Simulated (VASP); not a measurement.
# CdAg (P4/mmm) in VASP: single point with PBEsol

Aim: the single point of CdAg with PBEsol.

Program: VASP 6.6.1. These are calculated values, not measurements. Logs are shortened: lines on timing, memory, paths and dates and some standing lists are left out, and cuts for length are marked.

## (1) The cell of the first run

It takes space group P4/mmm (No. 123, tetragonal). The conventional cell has a = 3.413 Å, b = 3.413 Å, c = 3.497 Å, α = 90.00°, β = 90.00°, γ = 90.00°. Cd (site symmetry 4/mmm) has 8 Ag at 2.98 Å and 6 Cd at 3.41 to 3.50 Å within 3.9 Å. Ag (site symmetry 4/mmm) has 8 Cd at 2.98 Å and 6 Ag at 3.41 to 3.50 Å within 3.9 Å.

## (2) Single point, PBEsol (strain +0.025 along x and y, +0.050 along z)

Input file INCAR:

```
SYSTEM = CdAg
ALGO     = Normal         ! electronic algorithm
EDIFF    = 1E-6           ! SCF threshold, eV
ENCUT    = 500            ! plane-wave cutoff, eV
GGA      = PS             ! functional
GGA_COMPAT= .FALSE.      
ISIF     = 2              ! what is computed and relaxed
ISMEAR   = 0              ! smearing method
LASPH    = .TRUE.         ! aspherical terms in the spheres
LCHARG   = .FALSE.        ! write CHGCAR
LREAL    = .FALSE.        ! projectors in reciprocal space
LWAVE    = .FALSE.        ! write WAVECAR
NBANDS   = 18             ! bands
NELM     = 120            ! most SCF steps
PREC     = Accurate       ! precision mode
SIGMA    = 0.15           ! smearing width, eV
```

Input file KPOINTS:

```
k-points
0
G
  14 14 14
  0 0 0
```

Input file POSCAR:

```
CdAg
1.0
    3.4132500000      0.0000000000      0.0000000000
    0.0000000000      3.4132500000      0.0000000000
    0.0000000000      0.0000000000      3.4965000000
Cd Ag
1 1
Direct
    0.5000000000      0.5000000000      0.5000000000
    0.0000000000      0.0000000000      0.0000000000
```

Potentials or basis: VASP PAW PBE potentials, release 64 (Cd, Ag).

Run with:

```sh
cat potpaw_PBE.64/Cd/POTCAR potpaw_PBE.64/Ag/POTCAR > POTCAR
mpirun -np 1 vasp_std > vasp.out
```

OUTCAR:

```text
SYSTEM = CdAg
   EDIFF = 1E-6
   ENCUT = 500
   GGA = PS
   ISIF = 2
   ISMEAR = 0
   LASPH = .TRUE.
   LREAL = .FALSE.
   NELM = 120
   PREC = Accurate

 ion  position               nearest neighbor table
   1  0.500  0.500  0.500-   2 2.98   2 2.98   2 2.98   2 2.98   2 2.98   2 2.98   2 2.98   2 2.98

   2  0.000  0.000  0.000-   1 2.98   1 2.98   1 2.98   1 2.98   1 2.98   1 2.98   1 2.98   1 2.98

  LATTYP: Found a simple tetragonal cell.
 ALAT       =     3.4132500000
 C/A-ratio  =     1.0243902439

  Lattice vectors:

 A1 = (   3.4132500000,   0.0000000000,   0.0000000000)
 A2 = (   0.0000000000,   3.4132500000,   0.0000000000)
 A3 = (   0.0000000000,   0.0000000000,   3.4965000000)

Analysis of symmetry for initial positions (statically):
=====================================================================
 Subroutine PRICEL returns:
 Original cell was already a primitive cell.

 Routine SETGRP: Setting up the symmetry group for a
 simple tetragonal supercell.

 Subroutine GETGRP returns: Found 16 space group operations
 (whereof 16 operations were pure point group operations)
 out of a pool of 16 trial point group operations.

The static configuration has the point symmetry D_4h.

Analysis of symmetry for dynamics (positions and initial velocities):
=====================================================================
 Subroutine PRICEL returns:
 Original cell was already a primitive cell.

 Routine SETGRP: Setting up the symmetry group for a
 simple tetragonal supercell.

 Subroutine GETGRP returns: Found 16 space group operations
 (whereof 16 operations were pure point group operations)
 out of a pool of 16 trial point group operations.

The dynamic configuration has the point symmetry D_4h.

 Subroutine INISYM returns: Found 16 space group operations
 (whereof 16 operations are pure point group operations),
 and found     1 'primitive' translations

----------------------------------------------------------------------------------------

                                     Primitive cell

  volume of cell :      40.7352

  direct lattice vectors                    reciprocal lattice vectors
     3.413250000  0.000000000  0.000000000     0.292975903  0.000000000  0.000000000
     0.000000000  3.413250000  0.000000000     0.000000000  0.292975903  0.000000000
     0.000000000  0.000000000  3.496500000     0.000000000  0.000000000  0.286000286

  length of vectors
     3.413250000  3.413250000  3.496500000     0.292975903  0.292975903  0.286000286

  position of ions in fractional coordinates (direct lattice)
     0.500000000  0.500000000  0.500000000
     0.000000000  0.000000000  0.000000000

  ion indices of the primitive-cell ions
   primitive index   ion index
                 1           1
                 2           2

----------------------------------------------------------------------------------------

 KPOINTS: k-points

Automatic generation of k-mesh.
 Grid dimensions read from file:
 generate k-points for:   14   14   14

 Generating k-lattice:

  Cartesian coordinates                     Fractional coordinates (reciprocal lattice)
     0.020926850  0.000000000  0.000000000     0.071428571  0.000000000  0.000000000
     0.000000000  0.020926850  0.000000000     0.000000000  0.071428571  0.000000000
     0.000000000  0.000000000  0.020428592     0.000000000  0.000000000  0.071428571

  Length of vectors
     0.020926850  0.020926850  0.020428592

  Shift w.r.t. Gamma in fractional coordinates (k-lattice)
     0.000000000  0.000000000  0.000000000

 Subroutine IBZKPT returns following result:
 ===========================================

 Found    288 irreducible k-points:

 Following reciprocal coordinates:
            Coordinates               Weight
  0.000000  0.000000  0.000000      1.000000
  0.071429  0.000000  0.000000      4.000000
  0.142857  0.000000  0.000000      4.000000
  0.214286  0.000000  0.000000      4.000000
  0.285714  0.000000  0.000000      4.000000
  0.357143  0.000000  0.000000      4.000000
[... 16 lines left out ...]
  0.285714  0.214286  0.000000      8.000000
  0.357143  0.214286  0.000000      8.000000
 [... further k-points ...]
   k-points           NKPTS =    288   k-points in BZ     NKDIM =    288   number of bands    NBANDS=     18
   number of dos      NEDOS =    301   number of ions     NIONS =      2
   total plane-waves  NPLWV =  21952
   dimension x,y,z NGX =    28 NGY =   28 NGZ =   28
   dimension x,y,z NGXF=    56 NGYF=   56 NGZF=   56
   ions per type =               1   1
   NGX,Y,Z   is equivalent  to a cutoff of  13.64, 13.64, 13.31 a.u.
   NGXF,Y,Z  is equivalent  to a cutoff of  27.28, 27.28, 26.63 a.u.
 SYSTEM =  CdAg
   PREC   = accura    normal or accurate (medium, high low for compatibility)
   ISTART =      0    job   : 0-new  1-cont  2-samecut
   ICHARG =      2    charge: 1-file 2-atom 10-const
   ISPIN  =      1    spin polarized calculation?
   LNONCOLLINEAR =      F non collinear calculations
   LSORBIT =      F    spin-orbit coupling
   LASPH  =      T    aspherical Exc in radial PAW
   ENCUT  =  500.0 eV  36.75 Ry    6.06 a.u.   6.22  6.22  6.37*2*pi/ulx,y,z
   NELM   =    120;   NELMIN=  2; NELMDL= -5     # of ELM steps
   EDIFF  = 0.1E-05   stopping-criterion for ELM
   LREAL  =      F    real-space projection
   EDIFFG = 0.1E-04   stopping-criterion for IOM
   NSW    =      0    number of steps for IOM
   IBRION =     -1    ionic relax: 0-MD 1-quasi-New 2-CG
   NFREE  =      0    steps in history (QN), initial steepest desc. (CG)
   ISIF   =      2    stress and relaxation
   ISYM   =      2    0-nonsym 1-usesym 2-fastsym
   POTIM  = 0.5000    time-step for ionic-motion
   TEBEG  =    0.0;   TEEND  =   0.0 temperature during run
   PSTRESS=    0.0 pullay stress
   NELECT =      23.0000    total number of electrons
   NUPDOWN=      -1.0000    fix difference up-down
   EMIN   =  10.00;   EMAX   =-10.00  energy-range for DOS
   EFERMI =   0.00;   METHOD = LEGACY
   ISMEAR =     0;   SIGMA  =   0.15  broadening in eV -4-tet -1-fermi 0-gaus
   EFERMI_NEDOS =   21; number of points for ismear=-14 and -15
   IALGO  =     38    algorithm
   IMIX   =      4    mixing-type and parameters
     AMIX     =   0.40;   BMIX     =  1.00
     AMIX_MAG =   1.60;   BMIX_MAG =  1.00
  volume/ion in A,a.u.               =      20.37       137.45
  Fermi-wavevector in a.u.,A,eV,Ry     =   1.353093  2.556974 24.910359  1.830860
  Thomas-Fermi vector in A             =   2.480377
   LORBIT       =      0    0 simple, 1 ext, 2 COOP (PROOUT), +10 PAW based schemes
   GGA     = PS    functional components
   LHFCALC =     F    Hartree Fock is set to
   AEXX    =    0.0000 exact exchange contribution
   IVDW    =     0    specifies the selected vdW correction
   LEPSILON=     F    determine dielectric tensor
   LRPA    =     F    only Hartree local field effects (RPA)
 non-spin polarized calculation
 Gauss-broadening in eV      SIGMA  =   0.15
  energy-cutoff  :      500.00
  volume of cell :       40.74
 maximum number of plane-waves:      1064
 NGX is ok and might be reduce to    28
   NGX = 13   NGY = 13   NGZ = 13

 number of electron      23.0000001 magnetization

 Free energy of the ion-electron system (eV)
  ---------------------------------------------------
  ext. energy  EPLUGINS =         0.00000000
  ---------------------------------------------------
  free energy    TOTEN  =        -4.53463264 eV

  energy without entropy =       -4.52828951  energy(sigma->0) =       -4.53146108

 E-fermi :   4.6843     XC(G=0): -11.4742

 val. band max:        4.6825242552   @ k =   0.2143   0.2143   0.3571
 cond. band min:       4.6954865686   @ k =   0.3571   0.2857   0.0714
 fundamental gap:      0.0129623134
 Fermi energy:         4.6843236636

 k-point     1 :       0.0000    0.0000    0.0000
  band No.  band energies     occupation
      1      -4.3770      2.00000
      2      -4.3541      2.00000
      3      -3.8246      2.00000
      4      -3.8246      2.00000
      5      -3.7950      2.00000
      6      -3.4401      2.00000
[... 10 lines left out ...]
     17      14.9860      0.00000
     18      20.9084      0.00000

 k-point     2 :       0.0714    0.0000    0.0000
  band No.  band energies     occupation
      1      -4.3609      2.00000
      2      -4.3397      2.00000
      3      -3.8311      2.00000
      4      -3.8202      2.00000
      5      -3.8015      2.00000
      6      -3.3660      2.00000
[... 10 lines left out ...]
     17      15.4599      0.00000
     18      20.8589      0.00000

 k-point     3 :       0.1429    0.0000    0.0000
  band No.  band energies     occupation
      1      -4.3331      2.00000
      2      -4.2835      2.00000
      3      -3.8492      2.00000
      4      -3.8196      2.00000
      5      -3.8076      2.00000
      6      -3.1428      2.00000
[... 10 lines left out ...]
     17      16.9213      0.00000
     18      20.0137      0.00000

 k-point     4 :       0.2143    0.0000    0.0000
  band No.  band energies     occupation
      1      -4.2998      2.00000
      2      -4.1986      2.00000
      3      -3.8752      2.00000
      4      -3.8457      2.00000
      5      -3.7892      2.00000
      6      -2.7721      2.00000
[... 375 lines left out ...]
      4      -3.9210      2.00000
      5      -3.8263      2.00000
      6      -2.0978      2.00000
[... 10 lines left out ...]
     17      18.5580      0.00000
     18      18.9957      0.00000

 k-point    23 :       0.2857    0.2143    0.0000
  band No.  band energies     occupation
      1      -4.1760      2.00000
      2      -4.0476      2.00000
      3      -3.9712      2.00000
      4      -3.9498      2.00000
      5      -3.8450      2.00000
      6      -1.6363      2.00000
[... 10 lines left out ...]
     17      17.8289      0.00000
     18      18.2295      0.00000

 k-point    24 :       0.3571    0.2143    0.0000
  band No.  band energies     occupation
      1      -4.1537      2.00000
      2      -4.0982      2.00000
      3      -3.9767      2.00000
      4      -3.8861      2.00000
      5      -3.8610      2.00000
      6      -1.1453      2.00000
[... 10 lines left out ...]
     17      17.0032      0.00000
     18      17.0380      0.00000

 [... further k-points ...]

------------------------ aborting loop because EDIFF is reached ----------------------------------------

  FORCE on cell =-STRESS in cart. coord.  units (eV):
  Direction    XX          YY          ZZ          XY          YZ          ZX
  --------------------------------------------------------------------------------------
  -------------------------------------------------------------------------------------
  Total       -2.0372103     -2.0372103     -1.9768450      0.0000000     -0.0000000      0.0000000
  in kB      -80.1265991    -80.1265991    -77.7523386      0.0000000     -0.0000000      0.0000000
  external PRESSURE =     -79.3351789 kB  Pullay stress =       0.0000000 kB

 VOLUME and BASIS-vectors are now :
 -----------------------------------------------------------------------------
  energy-cutoff  :      500.00
  volume of cell :       40.74
      direct lattice vectors                 reciprocal lattice vectors
     3.413250000  0.000000000  0.000000000     0.292975903  0.000000000  0.000000000
     0.000000000  3.413250000  0.000000000     0.000000000  0.292975903  0.000000000
     0.000000000  0.000000000  3.496500000     0.000000000  0.000000000  0.286000286

 POSITION                                       TOTAL-FORCE (eV/Angst)
 -----------------------------------------------------------------------------------
      1.70663      1.70663      1.74825         0.000000      0.000000      0.000000
      0.00000      0.00000      0.00000         0.000000      0.000000      0.000000
 -----------------------------------------------------------------------------------
    total drift:                                0.000000      0.000000      0.000000

  FREE ENERGIE OF THE ION-ELECTRON SYSTEM (eV)
  ---------------------------------------------------
  free  energy   TOTEN  =        -4.5346326389 eV

  energy  without entropy=       -4.5282895146  energy(sigma->0) =       -4.53146108
```

Wall time 2.3 min (1 thread of Intel Xeon (Emerald Rapids), shared host); peak memory 0.33 GiB.

Results:

```yaml
Free_energy: -4.5346 eV
Pressure: -7.9 GPa
Band_gap_on_the_k_mesh: zero (an odd number of electrons rules out a gap without spin polarisation)
```

Caveat: the cell differs from its parent crystal (strain +0.025 along x and y, +0.050 along z); the cell stands under tension; the PAW data sets were made with another functional, which shifts forces and pressure a little.
